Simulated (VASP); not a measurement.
# Which magnetic order does MnAs take?, part 2 of 4

Is MnAs a ferromagnet or an antiferromagnet at this level? The start is a cell from a database of measured crystal structures.

VASP 6.6.1, plane waves and PAW; the level of theory is named at each step.

Still holding for the runs below: The magnetic state follows from one typed start and may not be the lowest. The k-mesh is coarse for a metal. A U on the itinerant d states of such a compound is hard to justify; it moves the bands at the Fermi level and favours large moments.

So far, largest spin moment in the PAW sphere (μB): step 2 (magnetic order, start order fm, signs ++++) 3.83.

The database entry behind the starting cell differs from later determinations by our own check (0.1 to 0.3 % short, probably kX units), so it need not match the best structure at ambient conditions.

### 3. Magnetic order, start order AFM 1, signs +-+-

This step: LDA, DFT+U (Mn d 3 eV), spin-polarised, from moments of both signs; plane waves and PAW (As, Mn) (VASP 6.6.1).

INCAR

```
SYSTEM = MnAs
PREC = Accurate
ENCUT = 350
EDIFF = 1E-06
NELM = 150
ISMEAR = 0
SIGMA = 0.05
LREAL = .FALSE.
ALGO = Normal
GGA = CA
NBANDS = 38
ISPIN = 2
MAGMOM = 0 0 0 0 4 -4 4 -4
LDAU = .TRUE.
LDAUTYPE = 2
LDAUL = -1 2
LDAUU = 0 3
LDAUJ = 0 0
LDAUPRINT = 1
LASPH = .TRUE.
LMAXMIX = 4
LORBIT = 11
LWAVE = .FALSE.
LCHARG = .TRUE.
AMIX = 0.2
BMIX = 1E-04
AMIX_MAG = 0.8
BMIX_MAG = 1E-04
```

POSCAR

```
MnAs
1.0
    7.4200000000      0.0000000000      0.0000000000
   -1.8550000000      3.2129542480      0.0000000000
    0.0000000000      0.0000000000      5.6910000000
As Mn
4 4
Direct
    0.3333333334      0.3333333333      0.7500000000
    0.8333333333      0.3333333333      0.7500000000
    0.1666666666      0.6666666667      0.2500000000
    0.6666666666      0.6666666667      0.2500000000
    0.0000000000      0.0000000000      0.5000000000
    0.5000000000      0.0000000000      0.5000000000
    0.0000000000      0.0000000000      0.0000000000
    0.5000000000      0.0000000000      0.0000000000
```

KPOINTS

```
Automatic mesh
0
Gamma
5 5 3
0 0 0
```

The projector-augmented-wave data sets are As and Mn (LDA family, release 64).

Started as:

```
$ mpirun -np 1 vasp_std
```

What it wrote:

```text
[... set-up lines as in an earlier step ...]
 entering main loop
       N       E                     dE             d eps       ncg     rms          rms(c)
DAV:   1     0.353757717381E+03    0.35376E+03   -0.13728E+04  2736   0.953E+02
DAV:   2    -0.165505180872E+02   -0.37031E+03   -0.35026E+03  2736   0.312E+02
DAV:   3    -0.560513401792E+02   -0.39501E+02   -0.36155E+02  4190   0.121E+02
DAV:   4    -0.580815582455E+02   -0.20302E+01   -0.19749E+01  4362   0.343E+01
DAV:   5    -0.581326877271E+02   -0.51129E-01   -0.50863E-01  4330   0.533E+00    0.220E+01
DAV:   6    -0.531645765807E+02    0.49681E+01   -0.19352E+01  4640   0.693E+01    0.157E+01
DAV:   7    -0.535229502381E+02   -0.35837E+00   -0.20213E+00  3860   0.922E+00    0.111E+01
DAV:   8    -0.535286500758E+02   -0.56998E-02   -0.16355E-01  4732   0.405E+00    0.760E+00
DAV:   9    -0.534672824344E+02    0.61368E-01   -0.65314E-02  5022   0.401E+00    0.208E+00
DAV:  10    -0.534784938062E+02   -0.11211E-01   -0.33397E-02  4400   0.324E+00    0.339E-01
DAV:  11    -0.534791440546E+02   -0.65025E-03   -0.26532E-03  4558   0.461E-01    0.189E-01
DAV:  12    -0.534792198268E+02   -0.75772E-04   -0.36934E-04  5024   0.167E-01    0.123E-01
DAV:  13    -0.534792783541E+02   -0.58527E-04   -0.11024E-04  4324   0.805E-02    0.531E-02
DAV:  14    -0.534793012532E+02   -0.22899E-04   -0.23565E-05  4498   0.652E-02    0.159E-02
DAV:  15    -0.534793009634E+02    0.28984E-06   -0.94259E-06  4266   0.257E-02
   1 F= -.53479301E+02 E0= -.53476159E+02  d E =-.628467E-02  mag=    -0.0000
```

Run time: 79 s. Hardware: 1 MPI rank of AMD EPYC 9R45, shared host; peak memory 0.19 GiB.

OUTCAR, selected parts (step 3):

```text
 Found     18 irreducible k-points:

   NELECT =      48.0000    total number of electrons

atom =   5  type =  2  l = 2

 onsite density matrix

spin component  1

  0.8867 -0.0053 -0.0039 -0.0373  0.0003
 -0.0053  0.8538 -0.0025 -0.0132 -0.0312
 -0.0039 -0.0025  0.9103 -0.0044 -0.0022
 -0.0373 -0.0132 -0.0044  0.8386 -0.0053
  0.0003 -0.0312 -0.0022 -0.0053  0.8863

spin component  2

  0.1271  0.0084 -0.0045  0.0766  0.0191
  0.0084  0.1570 -0.0086  0.0053  0.0669
 -0.0045 -0.0086  0.1084 -0.0149 -0.0026
  0.0766  0.0053 -0.0149  0.1632  0.0084
  0.0191  0.0669 -0.0026  0.0084  0.1051

 occupancies and eigenvectors

  o =  0.0551  v =  0.0000  0.0000  0.0000  0.0000  0.0000  0.4235  0.4604 -0.0000 -0.2658 -0.7335      0.0000  0.0000  0.0000  0.0000  0.0000  0.0000  0.0000  0.0000  0.0000  0.0000
  o =  0.0683  v =  0.0000  0.0000  0.0000  0.0000  0.0000  0.6413 -0.3235 -0.1812 -0.5604  0.3703      0.0000  0.0000  0.0000  0.0000  0.0000  0.0000  0.0000  0.0000  0.0000  0.0000
  o =  0.1076  v =  0.0000  0.0000  0.0000  0.0000  0.0000  0.1913 -0.0102  0.9751 -0.0176  0.1104      0.0000  0.0000  0.0000  0.0000  0.0000  0.0000  0.0000  0.0000  0.0000  0.0000
  o =  0.1929  v =  0.0000  0.0000  0.0000  0.0000  0.0000  0.2658 -0.7335  0.0000  0.4235 -0.4604      0.0000  0.0000  0.0000  0.0000  0.0000  0.0000  0.0000  0.0000  0.0000  0.0000
  o =  0.2370  v =  0.0000  0.0000  0.0000  0.0000  0.0000 -0.5496 -0.3811  0.1278 -0.6600 -0.3173      0.0000  0.0000  0.0000  0.0000  0.0000  0.0000  0.0000  0.0000  0.0000  0.0000
  o =  0.8094  v =  0.4017  0.4418  0.0652  0.7651  0.2319  0.0000  0.0000  0.0000  0.0000  0.0000      0.0000  0.0000  0.0000  0.0000  0.0000  0.0000  0.0000  0.0000  0.0000  0.0000
  o =  0.8430  v = -0.2736  0.7249  0.0000 -0.4185  0.4739  0.0000  0.0000  0.0000  0.0000  0.0000      0.0000  0.0000  0.0000  0.0000  0.0000  0.0000  0.0000  0.0000  0.0000  0.0000
  o =  0.9046  v = -0.4185 -0.4739  0.0000  0.2736  0.7249  0.0000  0.0000  0.0000  0.0000  0.0000      0.0000  0.0000  0.0000  0.0000  0.0000  0.0000  0.0000  0.0000  0.0000  0.0000
  o =  0.9073  v = -0.6842  0.2229 -0.4207  0.3861 -0.3950  0.0000  0.0000  0.0000  0.0000  0.0000      0.0000  0.0000  0.0000  0.0000  0.0000  0.0000  0.0000  0.0000  0.0000  0.0000
  o =  0.9115  v = -0.3471  0.0718  0.9048  0.1244 -0.2004  0.0000  0.0000  0.0000  0.0000  0.0000      0.0000  0.0000  0.0000  0.0000  0.0000  0.0000  0.0000  0.0000  0.0000  0.0000

atom =   6  type =  2  l = 2

 onsite density matrix

spin component  1

spin component  2

 occupancies and eigenvectors

  o =  0.0551  v =  0.4235  0.4604 -0.0000 -0.2658 -0.7335  0.0000  0.0000  0.0000  0.0000  0.0000      0.0000  0.0000  0.0000  0.0000  0.0000  0.0000  0.0000  0.0000  0.0000  0.0000
  o =  0.0683  v =  0.6413 -0.3235 -0.1812 -0.5604  0.3703  0.0000  0.0000  0.0000  0.0000  0.0000      0.0000  0.0000  0.0000  0.0000  0.0000  0.0000  0.0000  0.0000  0.0000  0.0000
  o =  0.1076  v =  0.1913 -0.0102  0.9751 -0.0176  0.1104  0.0000  0.0000  0.0000  0.0000  0.0000      0.0000  0.0000  0.0000  0.0000  0.0000  0.0000  0.0000  0.0000  0.0000  0.0000
  o =  0.1929  v =  0.2658 -0.7335  0.0000  0.4235 -0.4604  0.0000  0.0000  0.0000  0.0000  0.0000      0.0000  0.0000  0.0000  0.0000  0.0000  0.0000  0.0000  0.0000  0.0000  0.0000
  o =  0.2370  v = -0.5496 -0.3811  0.1278 -0.6600 -0.3173  0.0000  0.0000  0.0000  0.0000  0.0000      0.0000  0.0000  0.0000  0.0000  0.0000  0.0000  0.0000  0.0000  0.0000  0.0000
  o =  0.8094  v =  0.0000  0.0000  0.0000  0.0000  0.0000  0.4017  0.4418  0.0652  0.7651  0.2319      0.0000  0.0000  0.0000  0.0000  0.0000  0.0000  0.0000  0.0000  0.0000  0.0000
  o =  0.8430  v =  0.0000  0.0000  0.0000  0.0000  0.0000 -0.2736  0.7249  0.0000 -0.4185  0.4739      0.0000  0.0000  0.0000  0.0000  0.0000  0.0000  0.0000  0.0000  0.0000  0.0000
  o =  0.9046  v =  0.0000  0.0000  0.0000  0.0000  0.0000 -0.4185 -0.4739  0.0000  0.2736  0.7249      0.0000  0.0000  0.0000  0.0000  0.0000  0.0000  0.0000  0.0000  0.0000  0.0000
  o =  0.9073  v =  0.0000  0.0000  0.0000  0.0000  0.0000 -0.6842  0.2229 -0.4207  0.3861 -0.3950      0.0000  0.0000  0.0000  0.0000  0.0000  0.0000  0.0000  0.0000  0.0000  0.0000
  o =  0.9115  v =  0.0000  0.0000  0.0000  0.0000  0.0000 -0.3471  0.0718  0.9048  0.1244 -0.2004      0.0000  0.0000  0.0000  0.0000  0.0000  0.0000  0.0000  0.0000  0.0000  0.0000

atom =   7  type =  2  l = 2

 onsite density matrix

spin component  1

  0.8867  0.0053 -0.0039  0.0373  0.0003
  0.0053  0.8538  0.0025 -0.0132  0.0312
 -0.0039  0.0025  0.9103  0.0044 -0.0022
  0.0373 -0.0132  0.0044  0.8386  0.0053
  0.0003  0.0312 -0.0022  0.0053  0.8863

spin component  2

  0.1271 -0.0084 -0.0045 -0.0766  0.0191
 -0.0084  0.1570  0.0086  0.0053 -0.0669
 -0.0045  0.0086  0.1084  0.0149 -0.0026
 -0.0766  0.0053  0.0149  0.1632 -0.0084
  0.0191 -0.0669 -0.0026 -0.0084  0.1051

 occupancies and eigenvectors

  o =  0.0551  v =  0.0000  0.0000  0.0000  0.0000  0.0000  0.4235 -0.4604 -0.0000  0.2658 -0.7335      0.0000  0.0000  0.0000  0.0000  0.0000  0.0000  0.0000  0.0000  0.0000  0.0000
  o =  0.0683  v =  0.0000  0.0000  0.0000  0.0000  0.0000  0.6413  0.3235 -0.1812  0.5604  0.3703      0.0000  0.0000  0.0000  0.0000  0.0000  0.0000  0.0000  0.0000  0.0000  0.0000
[...]
atom =   8  type =  2  l = 2

 onsite density matrix

spin component  1

spin component  2

 occupancies and eigenvectors

  o =  0.0551  v =  0.4235 -0.4604 -0.0000  0.2658 -0.7335  0.0000  0.0000  0.0000  0.0000  0.0000      0.0000  0.0000  0.0000  0.0000  0.0000  0.0000  0.0000  0.0000  0.0000  0.0000
  o =  0.0683  v =  0.6413  0.3235 -0.1812  0.5604  0.3703  0.0000  0.0000  0.0000  0.0000  0.0000      0.0000  0.0000  0.0000  0.0000  0.0000  0.0000  0.0000  0.0000  0.0000  0.0000
  o =  0.1076  v =  0.1913  0.0102  0.9751  0.0176  0.1104  0.0000  0.0000  0.0000  0.0000  0.0000      0.0000  0.0000  0.0000  0.0000  0.0000  0.0000  0.0000  0.0000  0.0000  0.0000
  o =  0.1929  v =  0.2658  0.7335  0.0000 -0.4235 -0.4604  0.0000  0.0000  0.0000  0.0000  0.0000      0.0000  0.0000  0.0000  0.0000  0.0000  0.0000  0.0000  0.0000  0.0000  0.0000
  o =  0.2370  v = -0.5496  0.3811  0.1278  0.6600 -0.3173  0.0000  0.0000  0.0000  0.0000  0.0000      0.0000  0.0000  0.0000  0.0000  0.0000  0.0000  0.0000  0.0000  0.0000  0.0000
  o =  0.8094  v =  0.0000  0.0000  0.0000  0.0000  0.0000  0.4017 -0.4418  0.0652 -0.7651  0.2319      0.0000  0.0000  0.0000  0.0000  0.0000  0.0000  0.0000  0.0000  0.0000  0.0000
  o =  0.8430  v =  0.0000  0.0000  0.0000  0.0000  0.0000 -0.2736 -0.7249  0.0000  0.4185  0.4739      0.0000  0.0000  0.0000  0.0000  0.0000  0.0000  0.0000  0.0000  0.0000  0.0000
  o =  0.9046  v =  0.0000  0.0000  0.0000  0.0000  0.0000 -0.4185  0.4739  0.0000 -0.2736  0.7249      0.0000  0.0000  0.0000  0.0000  0.0000  0.0000  0.0000  0.0000  0.0000  0.0000
  o =  0.9073  v =  0.0000  0.0000  0.0000  0.0000  0.0000 -0.6842 -0.2229 -0.4207 -0.3861 -0.3950      0.0000  0.0000  0.0000  0.0000  0.0000  0.0000  0.0000  0.0000  0.0000  0.0000
  o =  0.9115  v =  0.0000  0.0000  0.0000  0.0000  0.0000 -0.3471 -0.0718  0.9048 -0.1244 -0.2004      0.0000  0.0000  0.0000  0.0000  0.0000  0.0000  0.0000  0.0000  0.0000  0.0000

 E-fermi :   5.6754

 spin component 1
 k-point     1 :       0.0000    0.0000    0.0000
  band No.  band energies     occupation
    ...
     18       3.1046      1.00000
     19       3.6860      1.00000
     20       3.7387      1.00000
     21       4.4678      1.00000
     22       5.2325      1.00000
     23       5.8212      0.00002
     24       6.2896      0.00000
     25       6.2943      0.00000
     26       6.3046      0.00000
     27       6.9768      0.00000
    ...

 k-point     2 :       0.2000    0.0000    0.0000
  band No.  band energies     occupation
    ...
     19       3.4642      1.00000
     20       4.0431      1.00000
     21       4.5209      1.00000
     22       4.9926      1.00000
     23       5.3334      1.00000
     24       5.6824      0.42133
     25       6.0439      0.00000
     26       6.9254      0.00000
     27       6.9567      0.00000
     28       7.0706      0.00000
    ...

 k-point     3 :       0.4000    0.0000    0.0000
  band No.  band energies     occupation
    ...
     20       3.7844      1.00000
     21       4.4020      1.00000
     22       4.5575      1.00000
     23       5.1726      1.00000
     24       5.3784      1.00000
     25       5.7783      0.00180
     26       6.9245      0.00000
     27       7.1735      0.00000
     28       7.3214      0.00000
     29       7.4730      0.00000
    ...

 k-point     4 :       0.0000    0.2000    0.0000
  band No.  band energies     occupation
    ...
     20       3.4985      1.00000
     21       3.5309      1.00000
     22       4.5732      1.00000
     23       4.9010      1.00000
     24       5.5597      0.99947
     25       5.9853      0.00000
     26       6.2428      0.00000
     27       6.6772      0.00000
     28       7.4046      0.00000
     29       7.5733      0.00000
    ...

  Total       -3.4280205     -2.3684283     -0.7871905     -0.9176338      0.0000000      0.0000000
  in kB      -40.4815344    -27.9687972     -9.2959412    -10.8363483      0.0000000      0.0000000
  external PRESSURE =     -25.9154243 kB  Pullay stress =       0.0000000 kB

 POSITION                                       TOTAL-FORCE (eV/Angst)
 -----------------------------------------------------------------------------------
      1.85500      1.07098      4.26825        -0.000765     -0.000442      0.000000
      5.56500      1.07098      4.26825        -0.000765     -0.000442     -0.000000
     -0.00000      2.14197      1.42275         0.000765      0.000442      0.000000
      3.71000      2.14197      1.42275         0.000765      0.000442      0.000000
      0.00000      0.00000      2.84550         0.000000      0.000000     -0.000000
      3.71000      0.00000      2.84550         0.000000      0.000000      0.000000
      0.00000      0.00000      0.00000         0.000000     -0.000000     -0.000000
      3.71000      0.00000      0.00000         0.000000      0.000000     -0.000000
 -----------------------------------------------------------------------------------
    total drift:                                0.000000     -0.000000     -0.000000

  FREE ENERGIE OF THE ION-ELECTRON SYSTEM (eV)
  ---------------------------------------------------
  free  energy   TOTEN  =       -53.4793009634 eV

  energy  without entropy=      -53.4730162932  energy(sigma->0) =      -53.47615863

 total charge
# of ion       s       p       d       tot
------------------------------------------
    1        1.235   1.550   0.044   2.829
    2        1.235   1.550   0.044   2.829
    3        1.235   1.550   0.044   2.829
    4        1.235   1.550   0.044   2.829
    5        0.294   0.317   5.014   5.624
    6        0.294   0.317   5.014   5.624
    7        0.294   0.317   5.014   5.624
    8        0.294   0.317   5.014   5.624
--------------------------------------------------
tot          6.113   7.470  20.231  33.815

 magnetization (x)
# of ion       s       p       d       tot
------------------------------------------
    1       -0.008   0.022  -0.003   0.011
    2        0.008  -0.022   0.003  -0.011
    3        0.008  -0.022   0.003  -0.011
    4       -0.008   0.022  -0.003   0.011
    5        0.017   0.021   3.707   3.745
    6       -0.017  -0.021  -3.707  -3.745
    7        0.017   0.021   3.707   3.745
    8       -0.017  -0.021  -3.707  -3.745
--------------------------------------------------
tot          0.000  -0.000   0.000  -0.000

[... 9 parts as in an earlier step ...]

[... 4 further parts left out ...]
```

Numbers from this step:

- electronic steps: 15
- free energy (TOTEN): -53.4793 eV
- energy at zero smearing: -53.4762 eV
- Fermi energy: 5.675 eV

Spin moment in the PAW sphere by atom:

```
atom  spin moment in the PAW sphere (μB)
 As1                                0.01
 As2                               -0.01
 As3                               -0.01
 As4                                0.01
 Mn5                                3.75
 Mn6                               -3.75
 Mn7                                3.75
 Mn8                               -3.75
```

Spin density in the ac plane at fractional y = 0.000, with atoms of Mn within 0.2 Å of it.

Ten even steps from '0' (-4.4 e/Å³) to '9' (4.5 e/Å³), each cell a mean:
```
865544444311344445557
655544444434444444555
555444444444444444455
544444544444444444445
554444444444444444455
555444444444444444555
765544444322444445557
975544444201344445568
865544444311344445557
655544444433444444555
555444444444444444455
544444444444445444445
554444444444444444455
555444444444444444555
765544444322444444556
975544444200344445568
```
Columns run along a (7.4 Å), rows up along c (5.7 Å). Atoms in or near the plane, at fractional coordinates: Mn at (0.00, 0.50), Mn at (0.50, 0.50), Mn at (0.00, 0.00), Mn at (0.50, 0.00).

Valence density in the ac plane at fractional y = 0.000, with atoms of Mn within 0.2 Å of it. It is the smooth field of the valence electrons, not physical close to the nuclei.

Ten even steps from '0' (0.1 e/Å³) to '9' (5.7 e/Å³), each cell a mean:
```
730000000376200000015
210000000121000000001
000000000000000000000
000000000000000000000
000000000000000000000
100000000010000000000
520000000254100000014
951000000497200000027
730000000376200000015
210000000121000000001
000000000000000000000
000000000000000000000
000000000000000000000
100000000010000000000
520000000254100000013
951000000497200000027
```
Columns run along a (7.4 Å), rows up along c (5.7 Å). Atoms in or near the plane, at fractional coordinates: Mn at (0.00, 0.50), Mn at (0.50, 0.50), Mn at (0.00, 0.00), Mn at (0.50, 0.00).

The largest moment at the end is 3.75 μB, and the moments of the cell sum to 0.00 μB.

### 4. Magnetic order, start order AFM 2, signs ++--

INCAR, as its differences from that of step 3:

```diff
@@ -12,3 +12,3 @@
 ISPIN = 2
-MAGMOM = 0 0 0 0 4 -4 4 -4
+MAGMOM = 0 0 0 0 4 4 -4 -4
 LDAU = .TRUE.
@@ -23,3 +23,3 @@
 LWAVE = .FALSE.
-LCHARG = .TRUE.
+LCHARG = .FALSE.
 AMIX = 0.2
```

POSCAR is that of step 3.

KPOINTS is that of step 3.

Started as:

```
$ mpirun -np 1 vasp_std
```

What it wrote:

```text
[... set-up lines as in an earlier step ...]
 entering main loop
       N       E                     dE             d eps       ncg     rms          rms(c)
DAV:   1     0.352846684950E+03    0.35285E+03   -0.13726E+04  2736   0.953E+02
DAV:   2    -0.175057997324E+02   -0.37035E+03   -0.35021E+03  2736   0.311E+02
DAV:   3    -0.562131080876E+02   -0.38707E+02   -0.35683E+02  4154   0.121E+02
DAV:   4    -0.583090382873E+02   -0.20959E+01   -0.20387E+01  4338   0.345E+01
[...]
DAV:  14    -0.535074285653E+02   -0.33731E-04   -0.30777E-05  5010   0.770E-02    0.177E-02
DAV:  15    -0.535074272956E+02    0.12697E-05   -0.12688E-05  4386   0.282E-02    0.961E-03
DAV:  16    -0.535074270290E+02    0.26660E-06   -0.32121E-06  3092   0.284E-02
   1 F= -.53507427E+02 E0= -.53503627E+02  d E =-.760073E-02  mag=     0.0000
```

Wall time 92 s (1 MPI rank); peak memory 0.18 GiB.

OUTCAR, selected parts (step 4):

```text
  Total       -2.8648228     -2.8276595     -1.5427801     -0.0321843      0.0000000      0.0000000
  in kB      -33.8307253    -33.3918642    -18.2187084     -0.3800648      0.0000000      0.0000000
  external PRESSURE =     -28.4804326 kB  Pullay stress =       0.0000000 kB

 POSITION                                       TOTAL-FORCE (eV/Angst)
 -----------------------------------------------------------------------------------
      1.85500      1.07098      4.26825        -0.068405     -0.039494      0.000000
      5.56500      1.07098      4.26825        -0.068405     -0.039494      0.000000
     -0.00000      2.14197      1.42275         0.068405      0.039494      0.000000
      3.71000      2.14197      1.42275         0.068405      0.039494      0.000000
      0.00000      0.00000      2.84550        -0.000000     -0.000000      0.000000
      3.71000      0.00000      2.84550        -0.000000     -0.000000     -0.000000
      0.00000      0.00000      0.00000        -0.000000     -0.000000      0.000000
      3.71000      0.00000      0.00000        -0.000000     -0.000000     -0.000000
 -----------------------------------------------------------------------------------
    total drift:                                0.000000     -0.000000     -0.000000

  FREE ENERGIE OF THE ION-ELECTRON SYSTEM (eV)
  ---------------------------------------------------
  free  energy   TOTEN  =       -53.5074270290 eV

  energy  without entropy=      -53.4998262961  energy(sigma->0) =      -53.50362666

 magnetization (x)
# of ion       s       p       d       tot
------------------------------------------
    1        0.000   0.000   0.000   0.000
    2        0.000   0.000   0.000   0.000
    3        0.000   0.000   0.000   0.000
    4        0.000   0.000   0.000   0.000
    5        0.032   0.038   3.694   3.765
    6        0.032   0.038   3.694   3.765
    7       -0.032  -0.038  -3.694  -3.765
    8       -0.032  -0.038  -3.694  -3.765
--------------------------------------------------
tot         -0.000   0.000   0.000   0.000

[... 2 parts as in an earlier step ...]

[... 1 further part left out ...]
[key lines of the parts left out:]
E-fermi :   5.5449
```

The largest moment at the end is 3.77 μB, and the moments of the cell sum to 0.00 μB.

(Continued in part 3 of 4.)

[Lines on the potential files, build, host, timing and source positions are cut from VASP's logs without a mark.]

[Logs are printed without paths, hosts, clocks, repeated set-up lines and the standing remarks that a program may print on its own settings, such as how far it seeks lower states.]

[Hosts, paths, dates, database ids (printed as entryN), source tags and the programs' standing remarks are cut or masked in the printed files.]

[Runs that stopped without an error message from VASP are left out.]

[In band tables of VASP the shares of atoms and orbitals are scaled to a sum of 1 inside the atoms' spheres.]
